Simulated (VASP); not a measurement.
# GaGe3 (I4mm) in VASP: notebook

One crystal, GaGe3, is run at these levels: PBEsol; tasks: single point.

All numbers are computed with VASP 6.6.1; they aren't measurements. Logs are shortened: lines on timing, memory, paths and dates and some standing lists are left out, and cuts for length are marked.

## 1. The cell of the first run

The structure is tetragonal, space group I4mm (No. 107). The conventional cell has a = 4.886 Å, b = 4.886 Å, c = 7.012 Å, α = 90.00°, β = 90.00°, γ = 90.00°. Around Ga (site symmetry 4mm) lie 9 Ge at 2.96 to 3.33 Å. Ge (site symmetry 2mm) has 4 Ge at 2.95 to 3.07 Å and 4 Ga at 2.96 to 3.05 Å as nearest neighbours. Ge (site symmetry 4mm) has 8 Ge at 2.95 to 3.07 Å and 1 Ga at 3.33 Å as nearest neighbours.

The cell comes from a database or a generator and needn't be the stable form of this composition.

## 2. Single point, PBEsol (strained and moved within a subgroup)

INCAR

```
ALGO = Normal
EDIFF = 1E-6
ENCUT = 520
GGA = PS
ISIF = 2
ISMEAR = 0
LASPH = T
LCHARG = T
LELF = T
LREAL = F
LVHAR = T
LWAVE = F
NBANDS = 36
NELM = 100
PREC = Accurate
SIGMA = 0.1
```

KPOINTS

```
k-points
0
Gamma
  10 10 10
```

POSCAR

```
GaGe3
1.0
    0.0000000000      3.4551813134      3.5059888184
    3.4551813134      0.0000000000      3.5059888184
    3.4551813134      3.4551813134      0.0000000000
Ga Ge
1 3
Direct
   -0.0114861245     -0.0114861245      0.0114861245
    0.2490350521      0.2490350521      0.2509649479
    0.7490350521      0.7490350521      0.7509649479
    0.5134160203      0.5134160203      0.4865839797
```

Potentials or basis: VASP PAW PBE potentials, release 64 (Ga_d, Ge_d).

Command:

```bash
$ cat potpaw_PBE.64/Ga_d/POTCAR potpaw_PBE.64/Ge_d/POTCAR > POTCAR
$ mpirun -np 1 vasp_std > vasp.out
```

OUTCAR:

```text
EDIFF = 1E-6
   ENCUT = 520
   GGA = PS
   ISIF = 2
   ISMEAR = 0
   LASPH = T
   LREAL = F
   NELM = 100
   PREC = Accurate

 ion  position               nearest neighbor table
   1  0.989  0.989  0.011-
   2  0.249  0.249  0.251-
   3  0.749  0.749  0.751-
   4  0.513  0.513  0.487-

  LATTYP: Found a body centered tetragonal cell.
 ALAT       =     4.8863642739
 C/A-ratio  =     1.4350091896

  Lattice vectors:

 A1 = (  -3.4551813134,   0.0000000000,   3.5059888184)
 A2 = (   3.4551813134,   0.0000000000,   3.5059888184)
 A3 = (   0.0000000000,   3.4551813134,  -3.5059888184)

Analysis of symmetry for initial positions (statically):
=====================================================================
 Subroutine PRICEL returns:
 Original cell was already a primitive cell.

 Routine SETGRP: Setting up the symmetry group for a
 body centered tetragonal supercell.

 Subroutine GETGRP returns: Found  8 space group operations
 (whereof  8 operations were pure point group operations)
 out of a pool of 16 trial point group operations.

The static configuration has the point symmetry C_4v.

Analysis of symmetry for dynamics (positions and initial velocities):
=====================================================================
 Subroutine PRICEL returns:
 Original cell was already a primitive cell.

 Routine SETGRP: Setting up the symmetry group for a
 body centered tetragonal supercell.

 Subroutine GETGRP returns: Found  8 space group operations
 (whereof  8 operations were pure point group operations)
 out of a pool of 16 trial point group operations.

The dynamic configuration has the point symmetry C_4v.

 Subroutine INISYM returns: Found  8 space group operations
 (whereof  8 operations are pure point group operations),
 and found     1 'primitive' translations

----------------------------------------------------------------------------------------

                                     Primitive cell

  volume of cell :      83.7109

  direct lattice vectors                    reciprocal lattice vectors
     0.000000000  3.455181313  3.505988818    -0.144710206  0.144710206  0.142613119
     3.455181313  0.000000000  3.505988818     0.144710206 -0.144710206  0.142613119
     3.455181313  3.455181313  0.000000000     0.144710206  0.144710206 -0.142613119

  length of vectors
     4.922421711  4.922421711  4.886364274     0.249440552  0.249440552  0.249440552

  position of ions in fractional coordinates (direct lattice)
     0.988513875  0.988513875  0.011486125
     0.249035052  0.249035052  0.250964948
     0.749035052  0.749035052  0.750964948
     0.513416020  0.513416020  0.486583980

  ion indices of the primitive-cell ions
   primitive index   ion index
                 1           1
                 2           2
                 3           3
                 4           4

----------------------------------------------------------------------------------------

 KPOINTS: k-points

Automatic generation of k-mesh.
 Grid dimensions read from file:
 generate k-points for:   10   10   10

 Generating k-lattice:

  Cartesian coordinates                     Fractional coordinates (reciprocal lattice)
    -0.014471021  0.014471021  0.014261312     0.100000000  0.000000000  0.000000000
     0.014471021 -0.014471021  0.014261312     0.000000000  0.100000000  0.000000000
     0.014471021  0.014471021 -0.014261312     0.000000000  0.000000000  0.100000000

  Length of vectors
     0.024944055  0.024944055  0.024944055

  Shift w.r.t. Gamma in fractional coordinates (k-lattice)
     0.000000000  0.000000000  0.000000000

 Subroutine IBZKPT returns following result:
 ===========================================

 Found    102 irreducible k-points:

 Following reciprocal coordinates:
            Coordinates               Weight
  0.000000  0.000000  0.000000      1.000000
  0.100000  0.000000  0.000000      8.000000
  0.200000  0.000000  0.000000      8.000000
  0.300000  0.000000  0.000000      8.000000
  0.400000  0.000000  0.000000      8.000000
  0.500000  0.000000  0.000000      4.000000
[... 16 lines left out ...]
  0.300000  0.300000  0.000000      2.000000
  0.400000  0.300000  0.000000      8.000000
 [... further k-points ...]
   k-points           NKPTS =    102   k-points in BZ     NKDIM =    102   number of bands    NBANDS=     36
   number of dos      NEDOS =    301   number of ions     NIONS =      4
   total plane-waves  NPLWV =  57600
   dimension x,y,z NGX =    40 NGY =   40 NGZ =   36
   dimension x,y,z NGXF=    80 NGYF=   80 NGZF=   72
   ions per type =               1   3
   NGX,Y,Z   is equivalent  to a cutoff of  13.51, 13.51, 12.25 a.u.
   NGXF,Y,Z  is equivalent  to a cutoff of  27.02, 27.02, 24.50 a.u.
 SYSTEM =  unknown system
   PREC   = accura    normal or accurate (medium, high low for compatibility)
   ISTART =      0    job   : 0-new  1-cont  2-samecut
   ICHARG =      2    charge: 1-file 2-atom 10-const
   ISPIN  =      1    spin polarized calculation?
   LNONCOLLINEAR =      F non collinear calculations
   LSORBIT =      F    spin-orbit coupling
   LASPH  =      T    aspherical Exc in radial PAW
   ENCUT  =  520.0 eV  38.22 Ry    6.18 a.u.   9.15  9.15  9.09*2*pi/ulx,y,z
   NELM   =    100;   NELMIN=  2; NELMDL= -5     # of ELM steps
   EDIFF  = 0.1E-05   stopping-criterion for ELM
   LREAL  =      F    real-space projection
   EDIFFG = 0.1E-04   stopping-criterion for IOM
   NSW    =      0    number of steps for IOM
   IBRION =     -1    ionic relax: 0-MD 1-quasi-New 2-CG
   NFREE  =      0    steps in history (QN), initial steepest desc. (CG)
   ISIF   =      2    stress and relaxation
   ISYM   =      2    0-nonsym 1-usesym 2-fastsym
   POTIM  = 0.5000    time-step for ionic-motion
   TEBEG  =    0.0;   TEEND  =   0.0 temperature during run
   PSTRESS=    0.0 pullay stress
   NELECT =      55.0000    total number of electrons
   NUPDOWN=      -1.0000    fix difference up-down
   EMIN   =  10.00;   EMAX   =-10.00  energy-range for DOS
   EFERMI =   0.00;   METHOD = LEGACY
   ISMEAR =     0;   SIGMA  =   0.10  broadening in eV -4-tet -1-fermi 0-gaus
   EFERMI_NEDOS =   21; number of points for ismear=-14 and -15
   IALGO  =     38    algorithm
   IMIX   =      4    mixing-type and parameters
     AMIX     =   0.40;   BMIX     =  1.00
     AMIX_MAG =   1.60;   BMIX_MAG =  1.00
  volume/ion in A,a.u.               =      20.93       141.23
  Fermi-wavevector in a.u.,A,eV,Ry     =   1.423208  2.689473 27.558880  2.025521
  Thomas-Fermi vector in A             =   2.543830
   LORBIT       =      0    0 simple, 1 ext, 2 COOP (PROOUT), +10 PAW based schemes
   GGA     = PS    functional components
   LHFCALC =     F    Hartree Fock is set to
   AEXX    =    0.0000 exact exchange contribution
   IVDW    =     0    specifies the selected vdW correction
   LEPSILON=     F    determine dielectric tensor
   LRPA    =     F    only Hartree local field effects (RPA)
 non-spin polarized calculation
 Gauss-broadening in eV      SIGMA  =   0.10
  energy-cutoff  :      520.00
  volume of cell :       83.71
 maximum number of plane-waves:      2276
 NGX is ok and might be reduce to    40
   NGX = 19   NGY = 19   NGZ = 19

 number of electron      54.9999973 magnetization

 Free energy of the ion-electron system (eV)
  ---------------------------------------------------
  ext. energy  EPLUGINS =         0.00000000
  ---------------------------------------------------
  free energy    TOTEN  =       -17.05069270 eV

  energy without entropy =      -17.04547847  energy(sigma->0) =      -17.04808558

 E-fermi :   5.3339     XC(G=0): -10.8571

 val. band max:        5.3113630284   @ k =   0.2000   0.2000   0.0000
 cond. band min:       5.3500663608   @ k =   0.5000   0.2000   0.0000
 fundamental gap:      0.0387033324
 Fermi energy:         5.3339211205

 k-point     1 :       0.0000    0.0000    0.0000
  band No.  band energies     occupation
      1     -19.3243      2.00000
      2     -19.3225      2.00000
      3     -19.3192      2.00000
      4     -19.3185      2.00000
      5     -19.3185      2.00000
      6     -19.3051      2.00000
[... 28 lines left out ...]
     35      10.1188      0.00000
     36      14.2697      0.00000

 k-point     2 :       0.1000    0.0000    0.0000
  band No.  band energies     occupation
      1     -19.3230      2.00000
      2     -19.3214      2.00000
      3     -19.3210      2.00000
      4     -19.3199      2.00000
      5     -19.3198      2.00000
      6     -19.3038      2.00000
[... 28 lines left out ...]
     35      10.5396      0.00000
     36      13.4940      0.00000

 k-point     3 :       0.2000    0.0000    0.0000
  band No.  band energies     occupation
      1     -19.3242      2.00000
      2     -19.3233      2.00000
      3     -19.3225      2.00000
      4     -19.3188      2.00000
      5     -19.3174      2.00000
      6     -19.3014      2.00000
[... 28 lines left out ...]
     35      11.6053      0.00000
     36      11.9075      0.00000

 k-point     4 :       0.3000    0.0000    0.0000
  band No.  band energies     occupation
      1     -19.3271      2.00000
      2     -19.3264      2.00000
      3     -19.3226      2.00000
      4     -19.3131      2.00000
      5     -19.3120      2.00000
      6     -19.2991      2.00000
[... 28 lines left out ...]
     35      12.1537      0.00000
     36      12.2524      0.00000

 k-point     5 :       0.4000    0.0000    0.0000
  band No.  band energies     occupation
      1     -19.3292      2.00000
      2     -19.3287      2.00000
      3     -19.3205      2.00000
      4     -19.3066      2.00000
      5     -19.3060      2.00000
      6     -19.2977      2.00000
[... 655 lines left out ...]
 k-point    22 :      -0.2000    0.2000    0.0000
  band No.  band energies     occupation
      1     -19.3292      2.00000
      2     -19.3248      2.00000
      3     -19.3224      2.00000
      4     -19.3120      2.00000
      5     -19.3108      2.00000
      6     -19.3004      2.00000
[... 28 lines left out ...]
     35      12.0623      0.00000
     36      12.9829      0.00000

 k-point    23 :       0.3000    0.3000    0.0000
  band No.  band energies     occupation
      1     -19.3304      2.00000
      2     -19.3304      2.00000
      3     -19.3158      2.00000
      4     -19.3152      2.00000
      5     -19.3124      2.00000
      6     -19.2989      2.00000
[... 28 lines left out ...]
     35      11.1404      0.00000
     36      11.3125      0.00000

 k-point    24 :       0.4000    0.3000    0.0000
  band No.  band energies     occupation
      1     -19.3314      2.00000
      2     -19.3309      2.00000
      3     -19.3146      2.00000
      4     -19.3131      2.00000
      5     -19.3127      2.00000
      6     -19.2961      2.00000
[... 28 lines left out ...]
     35      10.5597      0.00000
     36      11.5091      0.00000

 [... further k-points ...]
[... 5 lines left out ...]
  --------------------------------------------------------------------------------------
  -------------------------------------------------------------------------------------
  Total       -3.7941932     -3.7941932     -3.7469467      0.0000000     -0.0000000      0.0000000
  in kB      -72.6185908    -72.6185908    -71.7143216      0.0000000     -0.0000000      0.0000000
  external PRESSURE =     -72.3171677 kB  Pullay stress =       0.0000000 kB

 VOLUME and BASIS-vectors are now :
 -----------------------------------------------------------------------------
  energy-cutoff  :      520.00
  volume of cell :       83.71
      direct lattice vectors                 reciprocal lattice vectors
     0.000000000  3.455181313  3.505988818    -0.144710206  0.144710206  0.142613119
     3.455181313  0.000000000  3.505988818     0.144710206 -0.144710206  0.142613119
     3.455181313  3.455181313  0.000000000     0.144710206  0.144710206 -0.142613119

 POSITION                                       TOTAL-FORCE (eV/Angst)
 -----------------------------------------------------------------------------------
      3.45518      3.45518      6.93144         0.000000      0.000000      0.079030
      1.72759      1.72759      1.74623         0.000000      0.000000      0.005300
      5.18277      5.18277      5.25222         0.000000      0.000000      0.005300
      3.45518      3.45518      3.60006         0.000000      0.000000     -0.089631
 -----------------------------------------------------------------------------------
    total drift:                                0.000032      0.000032     -0.000209

  FREE ENERGIE OF THE ION-ELECTRON SYSTEM (eV)
  ---------------------------------------------------
  free  energy   TOTEN  =       -17.0506926960 eV

  energy  without entropy=      -17.0454784716  energy(sigma->0) =      -17.04808558
```

Wall time 3.4 min (1 thread of Intel Xeon Platinum 8488C (Sapphire Rapids), shared host); peak memory 0.4 GiB.

Results:

```
Free energy            : -17.0507 eV
Pressure               : -7.2 GPa
Largest force          : 0.090 eV/Å
Band gap on the k mesh : none (metal or under the smearing width)
```

Forces on the atoms (eV/Å):
```
Ga   0.000  0.000  0.079
Ge   0.000  0.000  0.005
Ge   0.000  0.000  0.005
Ge   0.000  0.000 -0.090
```

Stress tensor (GPa, compression positive):
```
-7.26  0.00  0.00
 0.00 -7.26  0.00
 0.00  0.00 -7.17
```

Levels at points of the mesh, in eV from the Fermi level:
| k point | band 24 | band 25 | band 26 | band 27 | band 28 | band 29 | band 30 | band 31 |
| --- | --- | --- | --- | --- | --- | --- | --- | --- |
| (0.00, 0.00, 0.00) | -1.74 | -1.58 | -1.58 | -1.37 | -1.15 | -1.08 | -1.08 | 0.11 |
| (0.50, 0.00, 0.00) | -4.32 | -2.48 | -2.40 | -1.80 | -1.77 | 1.40 | 1.51 | 3.64 |
| (0.50, 0.50, 0.00) | -5.64 | -4.44 | -4.44 | 2.49 | 2.78 | 2.78 | 2.98 | 3.52 |
| (0.50, 0.00, 0.50) | -5.73 | -4.47 | -4.46 | 2.33 | 2.64 | 2.78 | 2.86 | 3.36 |

Caveat: the PAW data sets were made with another functional, which shifts forces and pressure a little.

(Part 1 of 2 ends here.)
